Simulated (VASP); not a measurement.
# A single sheet of CdI2: relaxation and electronic structure, part 2 of 3

Aim: model a single sheet of CdI2 by a slab and find how far its highest filled level lies below the vacuum.

VASP 6.6.1; PBEsol; plane waves and PAW (I, Cd).

So far. Step 2 (Surface relaxation): The run ended after 4 ionic steps, 0.008 eV below its first step, once the forces on the free atoms met EDIFFG = -0.03.

## (3) Vacuum level and density of states

A static run writes the electrostatic potential without exchange and correlation (LVHAR), which is flat in the vacuum and gives the level to count from. The dipole correction cancels the field that unlike faces would set up across the vacuum.

File INCAR:

```
SYSTEM = CdI2
PREC = Normal
ENCUT = 300
EDIFF = 1E-06
NELM = 120
ISMEAR = 0
SIGMA = 0.05
LREAL = .FALSE.
ALGO = Fast
GGA = PS
NBANDS = 26
LORBIT = 11
LWAVE = .FALSE.
LCHARG = .TRUE.
IDIPOL = 3
LDIPOL = .TRUE.
DIPOL = 0.5 0.5 0.5
LVHAR = .TRUE.
LVACPOTAV = .TRUE.
LELF = .TRUE.
NEDOS = 1500
```

File POSCAR:

```
CdI2
1.0
    4.2887031760      0.0000000000      0.0000000000
   -2.1443515880      3.7141258990      0.0000000000
    0.0000000000      0.0000000000     18.4365180971
I Cd
2 1
Direct
    0.3333333330      0.6666666670      0.5910283390
    0.0000000000      0.0000000000      0.4090845645
    0.6666666670      0.3333333330      0.4999756266
```

File KPOINTS:

```
Automatic mesh
0
Gamma
9 9 1
0 0 0
```

File KPOINTS_OPT:

```
Line mode
14
Line-mode
Reciprocal
  0.00000000   0.00000000   0.00000000 GAMMA
  0.50000000   0.00000000   0.00000000 M

  0.50000000   0.00000000   0.00000000 M
  0.33333333   0.33333333   0.00000000 K

  0.33333333   0.33333333   0.00000000 K
  0.00000000   0.00000000   0.00000000 GAMMA
```

Potentials, in the order of the species: I and Cd (PBE family, release 64).

Started as:

```console
$ mpirun -np 2 vasp_std
```

Output:

```text
[banner, memory and clock lines left out]
running    2 mpi-ranks, on    1 nodes
 distrk:  each k-point on    2 cores,    1 groups
 distr:  one band on    1 cores,    2 groups

 POSCAR found type information on POSCAR I Cd
 POSCAR found :  2 types and       3 ions
 [... a notice as in an earlier step ...]

 LDA part: xc-table for (Slater+PW92), standard interpolation
 POSCAR, INCAR and KPOINTS ok, starting setup
 FFT: planning ... GRIDC
 FFT: planning ... GRID_SOFT
 FFT: planning ... GRID
 WAVECAR not read
 entering main loop
       N       E                     dE             d eps       ncg     rms          rms(c)
DAV:   1     0.142393458696E+03    0.14239E+03   -0.67763E+03   624   0.484E+02
DAV:   2     0.457422555896E+01   -0.13782E+03   -0.13183E+03   792   0.142E+02
DAV:   3    -0.637862964775E+01   -0.10953E+02   -0.10893E+02   800   0.431E+01
DAV:   4    -0.668348629206E+01   -0.30486E+00   -0.30480E+00   814   0.696E+00
DAV:   5    -0.668665866745E+01   -0.31724E-02   -0.31723E-02   770   0.809E-01    0.626E+00
RMM:   6    -0.637563047205E+01    0.31103E+00   -0.45386E-01   650   0.300E+00    0.518E+00
RMM:   7    -0.634403160378E+01    0.31599E-01   -0.13766E-01   730   0.129E+00    0.148E+00
RMM:   8    -0.633993392050E+01    0.40977E-02   -0.11756E-02   720   0.644E-01    0.260E-01
RMM:   9    -0.633975278594E+01    0.18113E-03   -0.19017E-03   746   0.192E-01    0.543E-02
RMM:  10    -0.633983591922E+01   -0.83133E-04   -0.21421E-04   802   0.743E-02    0.227E-02
RMM:  11    -0.633989436903E+01   -0.58450E-04   -0.40191E-05   854   0.326E-02    0.148E-02
RMM:  12    -0.633996469592E+01   -0.70327E-04   -0.67829E-06   758   0.120E-02    0.409E-03
RMM:  13    -0.633999170123E+01   -0.27005E-04   -0.25871E-06   724   0.611E-03    0.288E-03
RMM:  14    -0.634002921149E+01   -0.37510E-04   -0.28179E-06   756   0.466E-03    0.365E-03
RMM:  15    -0.634004164002E+01   -0.12429E-04   -0.10408E-06   734   0.286E-03    0.231E-03
RMM:  16    -0.634004277050E+01   -0.11305E-05   -0.11615E-07   633   0.130E-03    0.203E-03
RMM:  17    -0.634004335617E+01   -0.58567E-06   -0.41309E-08   564   0.889E-04
|                                                                             |
|           W    W    AA    RRRRR   N    N  II  N    N   GGGG   !!!           |
|           W    W   A  A   R    R  NN   N  II  NN   N  G    G  !!!           |
|           W    W  A    A  R    R  N N  N  II  N N  N  G       !!!           |
|           W WW W  AAAAAA  RRRRR   N  N N  II  N  N N  G  GGG   !            |
|           WW  WW  A    A  R   R   N   NN  II  N   NN  G    G                |
|           W    W  A    A  R    R  N    N  II  N    N   GGGG   !!!           |
|                                                                             |
|     Did not find any points to average over, which means that no vacuum     |
|     field-free region was found. Please increase the size of  your cell     |
|     in the dimension of the dipole correction to obtain accurate            |
|     workfunction values.                                                    |
|                                                                             |

   1 F= -.63400434E+01 E0= -.63400434E+01  d E =-.628725E-11
 Start KPOINTS_OPT (optional k-point list driver)
k-point batch [1-12\42]
       N       E                     dE             ncg
DAV:   1    -0.894568172297E+03   -0.33019E+04      640
DAV:   2    -0.252223788733E+04   -0.16277E+04      848
DAV:   3    -0.265818529999E+04   -0.13595E+03      788
DAV:   4    -0.266186866618E+04   -0.36834E+01      820
DAV:   5    -0.266190932156E+04   -0.40655E-01      776
DAV:   6    -0.266191064775E+04   -0.13262E-02      868
DAV:   7    -0.266191068111E+04   -0.33354E-04      766
DAV:   8    -0.266191068249E+04   -0.13832E-05      644
DAV:   9    -0.266191068258E+04   -0.92195E-07      440
[...]
k-point batch [37-42\42]
       N       E                     dE             ncg
DAV:   1     0.236837783344E+04   -0.79293E+03      320
DAV:   2     0.153045392416E+04   -0.83792E+03      438
DAV:   3     0.146032792306E+04   -0.70126E+02      374
DAV:   4     0.145848817948E+04   -0.18397E+01      406
DAV:   5     0.145846854025E+04   -0.19639E-01      390
DAV:   6     0.145846789429E+04   -0.64596E-03      420
DAV:   7     0.145846788272E+04   -0.11575E-04      390
DAV:   8     0.145846788224E+04   -0.47693E-06      324
```

Run time: 28 s. Hardware: 2 MPI ranks of AMD EPYC 7R43, shared host; peak memory 0.28 GiB; 55 s of CPU time.

Parts of OUTCAR (step 3):

```text
The static configuration has the point symmetry C_3v.

 Found     12 irreducible k-points:

   k-points           NKPTS =     12   k-points in BZ     NKDIM =     12   number of bands    NBANDS=     26

   NELECT =      26.0000    total number of electrons

 dipolmoment           0.000000      0.000000      0.000548 electrons x Angstroem

 E-fermi :  -3.1894

 k-point     1 :       0.0000    0.0000    0.0000
  band No.  band energies     occupation
    ...
      9      -4.1181      2.00000
     10      -3.7176      2.00000
     11      -3.7176      2.00000
     12      -3.4310      2.00000
     13      -3.4310      2.00000
     14      -0.5728      0.00000
     15       0.9631      0.00000
     16       2.6293      0.00000
     17       2.7176      0.00000
     18       2.7526      0.00000
    ...

 k-point     2 :       0.1111   -0.0000    0.0000
  band No.  band energies     occupation
    ...
      9      -4.2462      2.00000
     10      -4.0487      2.00000
     11      -3.9009      2.00000
     12      -3.7580      2.00000
     13      -3.4109      2.00000
     14      -0.2428      0.00000
     15       1.4188      0.00000
     16       2.2635      0.00000
     17       2.7852      0.00000
     18       2.9616      0.00000
    ...

  Total       -0.5169950     -0.5169950      0.0156760      0.0000000      0.0000000      0.0000000
  in kB       -2.8205602     -2.8205602      0.0855231      0.0000000      0.0000000      0.0000000
  external PRESSURE =      -1.8518658 kB  Pullay stress =       0.0000000 kB

 POSITION                                       TOTAL-FORCE (eV/Angst)
 -----------------------------------------------------------------------------------
     -0.00000      2.47608     10.89650        -0.000000      0.000000     -0.004636
      0.00000      0.00000      7.54209         0.000000      0.000000     -0.004213
      2.14435      1.23804      9.21781        -0.000000      0.000000      0.008849
 -----------------------------------------------------------------------------------
    total drift:                                0.000000     -0.000000      0.000079

  FREE ENERGIE OF THE ION-ELECTRON SYSTEM (eV)
  ---------------------------------------------------
  free  energy   TOTEN  =        -6.3400433562 eV

  energy  without entropy=       -6.3400433562  energy(sigma->0) =       -6.34004336

 vacuum level on the upper side and lower side of the slab         2.989         2.982

 total charge
# of ion       s       p       d       tot
------------------------------------------
    1        1.512   2.759   0.013   4.285
    2        1.512   2.760   0.013   4.285
    3        0.388   0.245   9.544  10.176
--------------------------------------------------
tot          3.411   5.764   9.571  18.746

[... 6 parts as in an earlier step ...]

[... 6 further parts left out ...]
```

Within 0.02 Å the cell has space group P-3m1; at a tight tolerance a small distortion makes it P3m1.

Numbers from this step:

```yaml
electronic_cycles: 17
fermi_energy: -3.189 eV
least_gap_on_mesh_and_path: 2.497 eV
least_direct_gap_on_mesh_and_path: 2.665 eV
dipole_moment: 0, 0, 5.48e-4 e·Å
vacuum_levels: 2.989, 2.982 eV
ionisation_potentials_of_the_upper_and_lower_face: 6.400, 6.393 eV
electron_affinities_of_the_upper_and_lower_face: 3.903, 3.896 eV
```

Electronic bands along the path, in eV, zero at the valence-band top; v1 is the highest filled band, c1 the lowest empty one:

```csv
point,v4,v3,v2,v1,c1,c2,c3,c4
Γ,-0.31,-0.31,-0.02,-0.02,2.84,4.37,6.04,6.13
0.46 of the way,-1.03,-0.87,-0.52,-0.04,3.29,5.11,6.16,6.43
M,-1.42,-1.38,-0.37,-0.17,2.50,5.09,6.35,6.45
0.46 of the way,-1.84,-1.50,-0.48,-0.36,2.91,5.79,6.44,6.69
K,-2.31,-1.96,-0.50,-0.50,3.21,6.27,6.27,7.64
0.46 of the way,-1.74,-0.90,-0.59,-0.27,3.34,5.84,5.99,6.53
Γ,-0.31,-0.31,-0.02,-0.02,2.84,4.37,6.04,6.13
```

Of the projections kept (I, Cd), the largest for each band there; the rest of the weight can lie on other orbitals:

```csv
point,v4,v3,v2,v1,c1,c2,c3,c4
Γ,I 0.96,I 0.96,I 0.92,I 0.92,I 0.52,I 0.51,I 0.65,I 0.99
M,I 0.93,I 0.91,I 0.92,I 0.92,Cd 0.58,I 0.63,I 0.73,I 0.55
K,I 0.87,I 0.90,I 0.93,I 0.93,I 0.50,I 0.63,I 0.63,I 0.52
Γ,I 0.96,I 0.96,I 0.92,I 0.92,I 0.52,I 0.51,I 0.65,I 0.99
```

The density of states has structure finer than the step of the table below, so its rows give means over 1 eV, whole bins alone (the curve runs from -12.0 to 10.4 eV). Peaks (eV: height): total -11.3: 19.7, -7.2: 42.6, -0.4: 10.0, 6.3: 10.3; I s -11.3: 14.3; I p -1.6: 3.19, -1.4: 2.59, -0.9: 1.79, -0.3: 5.52; Cd s -3.7: 0.978, -3.2: 0.458, 2.9: 1.13, 3.2: 1.28; Cd p 5.5: 0.730, 6.3: 1.07, 6.7: 0.494, 7.0: 0.972.

Means over bins of 0.084 eV. Table of density of states by energy, zero at the valence-band top; means over each step; values in states/eV/cell:

```csv
energy (eV),total,I s,I p,Cd s,Cd p,Cd d
-11,3.08,2.22,0.00333,0.00474,0.0116,0.0683
-10,0,0,0,0,0,0
-9,0,0,0,0,0,0
-8,0.0967,1.1e-4,0.00138,2.1e-6,4.2e-6,0.0881
-7,9.92,0.0732,0.0683,0.00170,0.00121,9.15
-6,0,0,0,0,0,0
-5,0,0,0,0,0,0
-4,1.16,0.0195,0.310,0.214,1.3e-4,0.0179
-3,1.58,0.0498,0.518,0.140,0.0342,0.0164
-2,2.49,0.0106,1.06,0.00551,0.102,0.0343
-1,3.43,0.00831,1.71,0.00542,0.0825,0.0567
0,3.36,0.00272,1.85,0.00139,0.0114,0.128
1,0,0,0,0,0,0
2,0.0361,4.3e-4,0.00610,0.0104,6.2e-5,2.9e-4
3,1.95,0.0400,0.457,0.555,0.00874,0.00846
4,0.0359,0.00280,0.00306,0.00321,0.00327,0
5,1.05,0.0702,0.0531,0.00228,0.119,0.00140
6,3.94,0.0910,0.226,0.00685,0.371,0.0218
7,4.46,0.0196,0.270,0.00785,0.392,0.0568
8,4.38,0.0143,0.233,0.0110,0.0840,0.0500
9,4.87,0.0175,0.304,0.0213,0.0630,0.0601
```

Zero at the Fermi level. Planar average of the electrostatic potential against height:

height (Å), planar average of the electrostatic potential (eV) and a bar from the least value:
```
      0.0        6.2 ##############################
      0.5        6.2 ##############################
      1.0        6.2 ##############################
      1.5        6.2 ##############################
      2.0        6.2 ##############################
      2.5        6.2 ##############################
      3.0        6.2 ##############################
      3.5        6.2 ##############################
      4.0        6.2 ##############################
      4.5        6.2 ##############################
      5.0        6.2 ##############################
      5.5        6.1 ##############################
      6.0        5.7 #############################
      6.5        3.9 ##########################
      7.0       -4.0 ###########
      7.5      -10.1 
      8.0       -6.7 ######
      8.5       -0.6 #################
      9.0       -0.3 ##################
      9.5       -0.2 ##################
     10.0       -1.0 #################
     10.5       -7.6 #####
     11.0       -9.8 #
     11.5       -2.8 #############
     12.0        4.3 ###########################
     12.5        5.7 #############################
     13.0        6.1 ##############################
     13.5        6.2 ##############################
     14.0        6.2 ##############################
     14.5        6.2 ##############################
     15.0        6.2 ##############################
     15.5        6.2 ##############################
     16.0        6.2 ##############################
     16.5        6.2 ##############################
     17.0        6.2 ##############################
     17.5        6.2 ##############################
     18.0        6.2 ##############################
```

Density of states in the PAW spheres, an atom over height of the layer and energy from the Fermi level.

Ten even steps from '_' (0.00 states/eV) to '@' (2.31 states/eV), each cell a mean:
```
______
______
______
--__--
@@..@@
**__**
--__--
..__..
==__==
--__--
..__..
::__::
..__..
..__..
______
______
......
::--::
______
______
______
______
```
Columns: height of the layer (Å) from 7.5 to 10.9; rows upwards: energy from the Fermi level (eV) from -4.9 to 0.5.

Electrostatic potential energy in the ca plane at fractional y = 0.000, with atoms of I within 0.2 Å of it. With pseudopotentials it is smooth inside the atoms' cores, unlike the true potential.

Values in eV, 6 rows by 16 columns, each cell a mean:
```
  3   3   3   3   3  -6 -39 -16   2   2   3   3   3   3   3   3
  3   3   3   3   3   1  -9  -2   0   0   2   3   3   3   3   3
  3   3   3   3   3   3   1  -1  -3  -3   1   3   3   3   3   3
  3   3   3   3   3   2   1  -1  -2  -2   1   3   3   3   3   3
  3   3   3   3   3   0 -19  -5   1   1   2   3   3   3   3   3
  3   3   3   3   3  -8 -39 -19   2   2   3   3   3   3   3   3
```
Columns run along c (18.4 Å; values clipped at the 3rd and 97th percentile), rows up along a (4.3 Å). Atoms in or near the plane, at fractional coordinates: I at (0.41, 0.00).

ELF in the ca plane at fractional y = 0.000, with atoms of I within 0.2 Å of it. It is the smooth field of the valence electrons, not physical close to the nuclei.

Values, 6 rows by 16 columns, each cell a mean:
```
0.00 0.00 0.00 0.09 0.25 0.81 0.80 0.76 0.10 0.06 0.03 0.01 0.00 0.00 0.00 0.00
0.00 0.00 0.00 0.00 0.06 0.64 0.80 0.49 0.17 0.49 0.34 0.12 0.00 0.00 0.00 0.00
0.00 0.00 0.00 0.00 0.01 0.04 0.16 0.13 0.26 0.79 0.68 0.10 0.00 0.00 0.00 0.00
0.00 0.00 0.00 0.02 0.02 0.19 0.39 0.20 0.24 0.74 0.58 0.12 0.08 0.00 0.00 0.00
0.00 0.00 0.00 0.03 0.16 0.70 0.86 0.61 0.12 0.32 0.19 0.02 0.00 0.00 0.00 0.00
0.00 0.00 0.00 0.04 0.27 0.84 0.72 0.77 0.11 0.02 0.01 0.00 0.00 0.00 0.00 0.00
```
Columns run along c (18.4 Å), rows up along a (4.3 Å). Atoms in or near the plane, at fractional coordinates: I at (0.41, 0.00).

Valence density in the ca plane at fractional y = 0.000, with atoms of I within 0.2 Å of it. It is the smooth field of the valence electrons, not physical close to the nuclei.

Ten even steps from '0' (-0.36 e/Å³) to '9' (0.68 e/Å³), each cell a mean:
```
33333333333333479638854333333333333333333333
33333333333333458999754333333333333333333333
33333333333333345676544444443333333333333333
33333333333333334444444455554333333333333333
33333333333333333334445566654333333333333333
33333333333333333344445556654333333333333333
33333333333333334555444445544333333333333333
33333333333333346888644444433333333333333333
33333333333333469879854333333333333333333333
33333333333333479307954333333333333333333333
```
Columns run along c (18.4 Å), rows up along a (4.3 Å). Atoms in or near the plane, at fractional coordinates: I at (0.41, 0.00).

The map of layer states is cut here 0.5 eV above the Fermi level, so it leaves out the states above that, and it starts at -5 eV, leaving out a taller peak below that would set the scale.

The vacuum level lies 6.40 eV above the highest filled level at the upper face; both faces agree, as the slab has next to no dipole.

The program found no field-free point at its default tolerance, but its printed level agrees with the flat part of the planar average.

## (4) Putting the energies together

This step: slab, PBEsol; plane waves and PAW (VASP 6.6.1).

Derived from the runs above.

This step gave:

```
ionisation potential at the upper face : 6.400 eV
```

[end of part 2 of 3]

[Lines on the potential files, build, host, timing and source positions are cut from VASP's logs without a mark.]

[Logs are printed without paths, hosts, clocks, repeated set-up lines and the standing remarks that a program may print on its own settings, such as how far it seeks lower states.]

[Hosts, paths, dates, database ids (printed as entryN), source tags and the programs' standing remarks are cut or masked in the printed files.]

[Runs that stopped without an error message from VASP are left out.]

[In band tables of VASP the shares of atoms and orbitals are scaled to a sum of 1 inside the atoms' spheres.]
